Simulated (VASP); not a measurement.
# SnPt (P1) in VASP: further runs

SnPt is run at these levels: r2SCAN; tasks: single point.

All numbers are computed with VASP 6.6.1; they aren't measurements. Logs are shortened: lines on timing, memory, paths and dates and some standing lists are left out, and cuts for length are marked.

**1. The cell of the first run**

The typed cell holds 4 atoms: a = 4.101 Å, b = 4.101 Å, c = 5.441 Å, α = 90.00°, β = 90.00°, γ = 120.00°.

**2. Single point, r2SCAN**

POSCAR reads:

```
SnPt
1.0
    4.1014000000      0.0000000000      0.0000000000
   -2.0507000000      3.5519165911      0.0000000000
    0.0000000000      0.0000000000      5.4405000000
Sn Pt
2 2
Direct
    0.3290057522      0.6617804613      0.2492596269
    0.6712168543      0.3335762453      0.7498856723
   -0.0020657730      0.0034575699      0.0021244371
    0.0019302796     -0.0006320531      0.4983955519
```

INCAR.step1 reads:

```
SYSTEM = SnPt
PREC = Accurate ; ENCUT = 520
ISMEAR = -1 ; SIGMA = 0.08
LREAL = .False. ; LASPH = .True.
NELM = 80 ; NBANDS = 32
GGA = PE ; ALGO = Normal
EDIFF = 1E-4 ; LWAVE = .True.
LCHARG = .False.
```

INCAR.step2 reads:

```
SYSTEM = SnPt
PREC = Accurate ; ENCUT = 520
EDIFF = 1E-7 ; ISMEAR = -1
SIGMA = 0.08 ; LREAL = .False.
LASPH = .True. ; NELM = 80
ALGO = Normal ; ISIF = 2
LWAVE = .False. ; LCHARG = .True.
METAGGA = R2SCAN ; LMIXTAU = .True.
LELF = .True. ; LVHAR = .True.
NBANDS = 32 ; ISTART = 1
```

KPOINTS reads:

```
regular mesh
0
Gamma
  5 5 4
  0 0 0
```

Potentials or basis: VASP PAW PBE potentials, release 64 (Sn_d, Pt).

Run with:

```console
cat potpaw_PBE.64/Sn_d/POTCAR potpaw_PBE.64/Pt/POTCAR > POTCAR
cp INCAR.step1 INCAR
mpirun -np 1 vasp_std > vasp.out
cp INCAR.step2 INCAR
mpirun -np 1 vasp_std > vasp.out
```

OUTCAR:

```text
SYSTEM = SnPt
   PREC = Accurate
   ENCUT = 520
   EDIFF = 1E-7
   ISMEAR = -1
   LREAL = .False.
   LASPH = .True.
   NELM = 80
   ISIF = 2
   METAGGA = R2SCAN
   ISTART = 1

 ion  position               nearest neighbor table
   1  0.329  0.662  0.249-   3 2.70   4 2.72   4 2.72   3 2.73   3 2.74   4 2.75   2 3.58   2 3.59
                             2 3.61   2 3.62   2 3.62   2 3.62
   2  0.671  0.334  0.750-   3 2.71   4 2.73   4 2.73   4 2.74   3 2.75   3 2.76   1 3.58   1 3.59
                             1 3.61   1 3.62   1 3.62   1 3.62
   3  0.998  0.003  0.002-   1 2.70   4 2.70   2 2.71   1 2.73   4 2.74   1 2.74   2 2.75   2 2.76

   4  0.002  0.999  0.498-   3 2.70   1 2.72   1 2.72   2 2.73   2 2.73   3 2.74   2 2.74   1 2.75

  LATTYP: Found a hexagonal cell.
 ALAT       =     4.1014000000
 C/A-ratio  =     1.3264982689

  Lattice vectors:

 A1 = (   4.1014000000,   0.0000000000,   0.0000000000)
 A2 = (  -2.0507000000,   3.5519165911,   0.0000000000)
 A3 = (   0.0000000000,   0.0000000000,   5.4405000000)

Analysis of symmetry for initial positions (statically):
=====================================================================
 Subroutine PRICEL returns:
 Original cell was already a primitive cell.

 Routine SETGRP: Setting up the symmetry group for a
 hexagonal supercell.

 Subroutine GETGRP returns: Found  1 space group operations
 (whereof  1 operations were pure point group operations)
 out of a pool of 24 trial point group operations.

The static configuration has the point symmetry C_1 .

Analysis of symmetry for dynamics (positions and initial velocities):
=====================================================================
 Subroutine PRICEL returns:
 Original cell was already a primitive cell.

 Routine SETGRP: Setting up the symmetry group for a
 hexagonal supercell.

 Subroutine GETGRP returns: Found  1 space group operations
 (whereof  1 operations were pure point group operations)
 out of a pool of 24 trial point group operations.

The dynamic configuration has the point symmetry C_1 .

 Subroutine INISYM returns: Found  1 space group operations
 (whereof  1 operations are pure point group operations),
 and found     1 'primitive' translations

----------------------------------------------------------------------------------------

                                     Primitive cell

  volume of cell :      79.2563

  direct lattice vectors                    reciprocal lattice vectors
     4.101400000  0.000000000  0.000000000     0.243819184  0.140769071  0.000000000
    -2.050700000  3.551916591  0.000000000     0.000000000  0.281538143  0.000000000
     0.000000000  0.000000000  5.440500000     0.000000000  0.000000000  0.183806635

  length of vectors
     4.101400000  4.101400000  5.440500000     0.281538143  0.281538143  0.183806635

  position of ions in fractional coordinates (direct lattice)
     0.329005752  0.661780461  0.249259627
     0.671216854  0.333576245  0.749885672
     0.997934227  0.003457570  0.002124437
     0.001930280  0.999367947  0.498395552

  ion indices of the primitive-cell ions
   primitive index   ion index
                 1           1
                 2           2
                 3           3
                 4           4

----------------------------------------------------------------------------------------

 KPOINTS: regular mesh

Automatic generation of k-mesh.
 Grid dimensions read from file:
 generate k-points for:    5    5    4

 Generating k-lattice:

  Cartesian coordinates                     Fractional coordinates (reciprocal lattice)
     0.048763837  0.028153814  0.000000000     0.200000000  0.000000000  0.000000000
     0.000000000  0.056307629  0.000000000     0.000000000  0.200000000  0.000000000
     0.000000000  0.000000000  0.045951659     0.000000000  0.000000000  0.250000000

  Length of vectors
     0.056307629  0.056307629  0.045951659

  Shift w.r.t. Gamma in fractional coordinates (k-lattice)
     0.000000000  0.000000000  0.000000000

 Subroutine IBZKPT returns following result:
 ===========================================

 Found     51 irreducible k-points:

 Following reciprocal coordinates:
            Coordinates               Weight
  0.000000  0.000000  0.000000      1.000000
  0.200000  0.000000  0.000000      2.000000
  0.000000  0.200000  0.000000      2.000000
 -0.200000  0.200000  0.000000      2.000000
  0.400000  0.000000  0.000000      2.000000
  0.000000  0.400000  0.000000      2.000000
[... 16 lines left out ...]
 -0.400000  0.400000  0.250000      2.000000
 -0.400000 -0.000000  0.250000      2.000000
 [... further k-points ...]
   k-points           NKPTS =     51   k-points in BZ     NKDIM =     51   number of bands    NBANDS=     32
   number of dos      NEDOS =    301   number of ions     NIONS =      4
   total plane-waves  NPLWV =  40960
   dimension x,y,z NGX =    32 NGY =   32 NGZ =   40
   dimension x,y,z NGXF=    64 NGYF=   64 NGZF=   80
   ions per type =               2   2
   NGX,Y,Z   is equivalent  to a cutoff of  12.97, 12.97, 12.22 a.u.
   NGXF,Y,Z  is equivalent  to a cutoff of  25.94, 25.94, 24.45 a.u.
 SYSTEM =  SnPt
   PREC   = accura    normal or accurate (medium, high low for compatibility)
   ISTART =      1    job   : 0-new  1-cont  2-samecut
   ICHARG =      0    charge: 1-file 2-atom 10-const
   ISPIN  =      1    spin polarized calculation?
   LNONCOLLINEAR =      F non collinear calculations
   LSORBIT =      F    spin-orbit coupling
   LASPH  =      T    aspherical Exc in radial PAW
   ENCUT  =  520.0 eV  38.22 Ry    6.18 a.u.   7.63  7.63 10.12*2*pi/ulx,y,z
   NELM   =     80;   NELMIN=  2; NELMDL=  0     # of ELM steps
   EDIFF  = 0.1E-06   stopping-criterion for ELM
   LREAL  =      F    real-space projection
   EDIFFG = 0.1E-05   stopping-criterion for IOM
   NSW    =      0    number of steps for IOM
   IBRION =     -1    ionic relax: 0-MD 1-quasi-New 2-CG
   NFREE  =      0    steps in history (QN), initial steepest desc. (CG)
   ISIF   =      2    stress and relaxation
   ISYM   =      2    0-nonsym 1-usesym 2-fastsym
   POTIM  = 0.5000    time-step for ionic-motion
   TEBEG  =    0.0;   TEEND  =   0.0 temperature during run
   PSTRESS=    0.0 pullay stress
   NELECT =      48.0000    total number of electrons
   NUPDOWN=      -1.0000    fix difference up-down
   EMIN   =  10.00;   EMAX   =-10.00  energy-range for DOS
   EFERMI =   0.00;   METHOD = LEGACY
   ISMEAR =    -1;   SIGMA  =   0.08  broadening in eV -4-tet -1-fermi 0-gaus
   EFERMI_NEDOS =   21; number of points for ismear=-14 and -15
   IALGO  =     38    algorithm
   IMIX   =      4    mixing-type and parameters
     AMIX     =   0.40;   BMIX     =  1.00
     AMIX_MAG =   1.60;   BMIX_MAG =  1.00
  volume/ion in A,a.u.               =      19.81       133.71
  Fermi-wavevector in a.u.,A,eV,Ry     =   1.385088  2.617437 26.102349  1.918469
  Thomas-Fermi vector in A             =   2.509531
   LORBIT       =      0    0 simple, 1 ext, 2 COOP (PROOUT), +10 PAW based schemes
   METAGGA = R2SCAN    functional components
   LHFCALC =     F    Hartree Fock is set to
   AEXX    =    0.0000 exact exchange contribution
   IVDW    =     0    specifies the selected vdW correction
   LEPSILON=     F    determine dielectric tensor
   LRPA    =     F    only Hartree local field effects (RPA)
 non-spin polarized calculation
  energy-cutoff  :      520.00
  volume of cell :       79.26
 maximum number of plane-waves:      2175
   NGX = 15   NGY = 15   NGZ = 21

 number of electron      48.0000001 magnetization

 Free energy of the ion-electron system (eV)
  ---------------------------------------------------
  ext. energy  EPLUGINS =         0.00000000
  ---------------------------------------------------
  free energy    TOTEN  =      -154.92150260 eV

  energy without entropy =     -154.89402153  energy(sigma->0) =     -154.90776206

 E-fermi :   9.9015     XC(G=0): -12.7362

 val. band max:        9.7674905781   @ k =  -0.2000  -0.0000   0.2500
 cond. band min:       9.9626477501   @ k =   0.0000   0.4000   0.2500
 fundamental gap:      0.1951571720
 Fermi energy:         9.9014768254

 k-point     1 :       0.0000    0.0000    0.0000
  band No.  band energies     occupation
      1     -12.4274      2.00000
      2     -12.4243      2.00000
      3     -12.3613      2.00000
      4     -12.3597      2.00000
      5     -12.3568      2.00000
      6     -12.3406      2.00000
[... 24 lines left out ...]
     31      16.9149      0.00000
     32      17.0479      0.00000

 k-point     2 :       0.2000    0.0000    0.0000
  band No.  band energies     occupation
      1     -12.4202      2.00000
      2     -12.4144      2.00000
      3     -12.3717      2.00000
      4     -12.3574      2.00000
      5     -12.3493      2.00000
      6     -12.3374      2.00000
[... 24 lines left out ...]
     31      17.3852      0.00000
     32      17.8904      0.00000

 k-point     3 :       0.0000    0.2000    0.0000
  band No.  band energies     occupation
      1     -12.4225      2.00000
      2     -12.4110      2.00000
      3     -12.3727      2.00000
      4     -12.3572      2.00000
      5     -12.3480      2.00000
      6     -12.3423      2.00000
[... 24 lines left out ...]
     31      17.4241      0.00000
     32      17.8914      0.00000

 k-point     4 :      -0.2000    0.2000    0.0000
  band No.  band energies     occupation
      1     -12.4224      2.00000
      2     -12.4112      2.00000
      3     -12.3724      2.00000
      4     -12.3572      2.00000
      5     -12.3484      2.00000
      6     -12.3419      2.00000
[... 24 lines left out ...]
     31      17.4255      0.00000
     32      17.8863      0.00000

 k-point     5 :       0.4000    0.0000    0.0000
  band No.  band energies     occupation
      1     -12.4167      2.00000
      2     -12.4129      2.00000
      3     -12.3907      2.00000
      4     -12.3464      2.00000
      5     -12.3442      2.00000
      6     -12.3306      2.00000
[... 584 lines left out ...]
     31      19.4717      0.00000
     32      19.5017      0.00000

 k-point    22 :       0.0000    0.4000    0.2500
  band No.  band energies     occupation
      1     -12.4137      2.00000
      2     -12.4061      2.00000
      3     -12.3816      2.00000
      4     -12.3688      2.00000
      5     -12.3509      2.00000
      6     -12.3341      2.00000
[... 24 lines left out ...]
     31      19.4487      0.00000
     32      19.4596      0.00000

 k-point    23 :      -0.4000    0.4000    0.2500
  band No.  band energies     occupation
      1     -12.4136      2.00000
      2     -12.4061      2.00000
      3     -12.3815      2.00000
      4     -12.3688      2.00000
      5     -12.3512      2.00000
      6     -12.3342      2.00000
[... 24 lines left out ...]
     31      19.4489      0.00000
     32      19.4621      0.00000

 k-point    24 :      -0.4000   -0.0000    0.2500
  band No.  band energies     occupation
      1     -12.4142      2.00000
      2     -12.4047      2.00000
      3     -12.3816      2.00000
      4     -12.3666      2.00000
      5     -12.3529      2.00000
      6     -12.3342      2.00000
[... 24 lines left out ...]
     31      19.4763      0.00000
     32      19.5014      0.00000

 [... further k-points ...]
[... 5 lines left out ...]
  --------------------------------------------------------------------------------------
  -------------------------------------------------------------------------------------
  Total        2.0878594      2.4702897      2.0782490     -0.2572353      0.0043013      0.0109549
  in kB       42.2063830     49.9372673     42.0121063     -5.2000486      0.0869514      0.2214543
  external PRESSURE =      44.7185855 kB  Pullay stress =       0.0000000 kB

 VOLUME and BASIS-vectors are now :
 -----------------------------------------------------------------------------
  energy-cutoff  :      520.00
  volume of cell :       79.26
      direct lattice vectors                 reciprocal lattice vectors
     4.101400000  0.000000000  0.000000000     0.243819184  0.140769071  0.000000000
    -2.050700000  3.551916591  0.000000000     0.000000000  0.281538143  0.000000000
     0.000000000  0.000000000  5.440500000     0.000000000  0.000000000  0.183806635

 POSITION                                       TOTAL-FORCE (eV/Angst)
 -----------------------------------------------------------------------------------
     -0.00773      2.35059      1.35610         0.061048      0.208272      0.038143
      2.06886      1.18484      4.07975        -0.195237      0.019887     -0.008516
      4.08584      0.01228      0.01156         0.126493     -0.155559     -0.295749
     -2.04149      3.54967      2.71152         0.007697     -0.072599      0.266122
 -----------------------------------------------------------------------------------
    total drift:                                0.000021     -0.000065      0.000593

  FREE ENERGIE OF THE ION-ELECTRON SYSTEM (eV)
  ---------------------------------------------------
  free  energy   TOTEN  =      -154.9215025992 eV

  energy  without entropy=     -154.8940215281  energy(sigma->0) =     -154.90776206
```

It took 4.1 min on 1 thread of Intel Xeon 6975P-C, shared host; peak memory 0.28 GiB.

What came out:

* Free energy: -154.9215 eV
* Pressure: 4.5 GPa
* Largest force: 0.357 eV/Å
* Band gap on the k mesh: zero (band 24 reaches 12.58 eV, above the bottom of band 25 at 8.63 eV)

Forces on the atoms (eV/Å):
```
Sn   0.061  0.208  0.038
Sn  -0.195  0.020 -0.009
Pt   0.126 -0.156 -0.296
Pt   0.008 -0.073  0.266
```

Caveat: the PAW data sets were made with another functional, which shifts forces and pressure a little; spin-orbit coupling is left out, which moves the levels of the heavy elements.

**3. Single point, r2SCAN**

POSCAR reads:

```
SnPt
1.0
    4.1014000000      0.0000000000      0.0000000000
   -2.0507000000      3.5519165911      0.0000000000
    0.0000000000      0.0000000000      5.4405000000
Sn Pt
2 2
Direct
    0.3250299493      0.6573622832      0.2485754986
    0.6754127890      0.3338645403      0.7497571914
   -0.0040896977      0.0067008893      0.0039858469
    0.0038202082     -0.0013623631      0.4970287657
```

INCAR.step1 reads:

```
SYSTEM = SnPt
PREC = Accurate
ENCUT = 520
ISMEAR = -1
SIGMA = 0.08
LREAL = .FALSE.
LASPH = .TRUE.
NELM = 80
NBANDS = 32
GGA = PE
ALGO = Normal
EDIFF = 1E-4
LWAVE = .TRUE.
LCHARG = .FALSE.
```

INCAR.step2 reads:

```
SYSTEM = SnPt
PREC = Accurate
ENCUT = 520
EDIFF = 1E-7
ISMEAR = -1
SIGMA = 0.08
LREAL = .FALSE.
LASPH = .TRUE.
NELM = 80
ALGO = Normal
ISIF = 2
LWAVE = .FALSE.
LCHARG = .FALSE.
METAGGA = R2SCAN
LMIXTAU = .TRUE.
NBANDS = 32
ISTART = 1
```

KPOINTS reads:

```
regular mesh
0
G
  5 5 4
  0 0 0
```

Potentials or basis: VASP PAW PBE potentials, release 64 (Sn_d, Pt).

Run with:

```console
cat potpaw_PBE.64/Sn_d/POTCAR potpaw_PBE.64/Pt/POTCAR > POTCAR
cp INCAR.step1 INCAR
mpirun -np 1 vasp_std > vasp.out
cp INCAR.step2 INCAR
mpirun -np 1 vasp_std > vasp.out
```

Wall time 4.1 min (1 thread of Intel Xeon 6975P-C, shared host); peak memory 0.28 GiB.

The run converged. Its results:

- Free energy: -154.8988 eV
- Pressure: 4.7 GPa
- Largest force: 0.684 eV/Å
- Band gap on the k mesh: zero (band 24 reaches 12.54 eV, above the bottom of band 25 at 8.63 eV)

Forces on the atoms (eV/Å):
```
Sn   0.116  0.416  0.080
Sn  -0.371  0.044 -0.029
Pt   0.243 -0.323 -0.552
Pt   0.012 -0.137  0.500
```

Stress tensor (GPa, compression positive):
```
 4.00 -1.00  0.08
-1.00  5.54  0.03
 0.08  0.03  4.44
```

Levels at points of the mesh, in eV from the Fermi level:
```
           k point  band 20  band 21  band 22  band 23  band 24  band 25  band 26  band 27  band 28  band 29
(0.00, 0.00, 0.00)    -3.48    -2.14    -2.09     1.27     1.75     1.96     4.18     5.12     5.54     5.74
(0.00, 0.00, 0.50)    -3.70    -3.57    -3.56     1.16     1.31     4.26     4.28     4.32     4.35     6.68
```

Caveat: the PAW data sets were made with another functional, which shifts forces and pressure a little; spin-orbit coupling is left out, which moves the levels of the heavy elements.

**4. Single point, r2SCAN**

POSCAR reads:

```
SnPt
1.0
    4.1014000000      0.0000000000      0.0000000000
   -2.0507000000      3.5519165911      0.0000000000
    0.0000000000      0.0000000000      5.4405000000
Sn Pt
2 2
Direct
    0.3217446017      0.6538734625      0.2480088227
    0.6789400485      0.3342510922      0.7495856998
   -0.0060475793      0.0095033200      0.0053561254
    0.0056310994     -0.0022770805      0.4961077107
```

INCAR.step1 reads:

```
SYSTEM = SnPt
  ALGO = Normal
  EDIFF = 1E-4
  ENCUT = 520
  GGA = PE
  ISMEAR = -1
  LASPH = .TRUE.
  LCHARG = .FALSE.
  LREAL = .FALSE.
  LWAVE = .TRUE.
  NBANDS = 32
  NELM = 100
  PREC = Accurate
  SIGMA = 0.08
```

INCAR.step2 reads:

```
SYSTEM = SnPt
  ALGO = Normal
  EDIFF = 1E-7
  ENCUT = 520
  ISIF = 2
  ISMEAR = -1
  ISTART = 1
  LASPH = .TRUE.
  LCHARG = .FALSE.
  LMIXTAU = .TRUE.
  LREAL = .FALSE.
  LWAVE = .FALSE.
  METAGGA = R2SCAN
  NBANDS = 32
  NELM = 100
  PREC = Accurate
  SIGMA = 0.08
```

KPOINTS reads:

```
k-points
0
G
  5 5 4
  0 0 0
```

Run with:

```console
cat potpaw_PBE.64/Sn_d/POTCAR potpaw_PBE.64/Pt/POTCAR > POTCAR
cp INCAR.step1 INCAR
mpirun -np 1 vasp_std > vasp.out
cp INCAR.step2 INCAR
mpirun -np 1 vasp_std > vasp.out
```

Run time: 3.8 min. Hardware: 1 thread of Intel Xeon 6975P-C, shared host; peak memory 0.28 GiB.

It converged, with:

```yaml
Free_energy: -154.8703 eV
Pressure: 4.9 GPa
Largest_force: 0.942 eV/Å
Band_gap_on_the_k_mesh: zero (band 24 reaches 12.50 eV, above the bottom of band 25 at 8.62 eV)
```

Forces in eV/Å, atoms in the order of the input:
```
Sn   0.164  0.591  0.121
Sn  -0.515  0.065 -0.053
Pt   0.344 -0.479 -0.735
Pt   0.007 -0.178  0.668
```

Stress tensor (GPa, compression positive):
```
 3.88 -1.40  0.17
-1.40  6.07  0.07
 0.17  0.07  4.73
```

Levels at points of the mesh, in eV from the Fermi level:
| k point | band 22 | band 23 | band 24 | band 25 | band 26 | band 27 |
| --- | --- | --- | --- | --- | --- | --- |
| (0.00, 0.00, 0.00) | -2.10 | 1.22 | 1.74 | 2.03 | 4.18 | 5.09 |
| (0.00, 0.00, 0.50) | -3.53 | 1.14 | 1.33 | 4.25 | 4.26 | 4.32 |

Caveat: the PAW data sets were made with another functional, which shifts forces and pressure a little; spin-orbit coupling is left out, which moves the levels of the heavy elements.
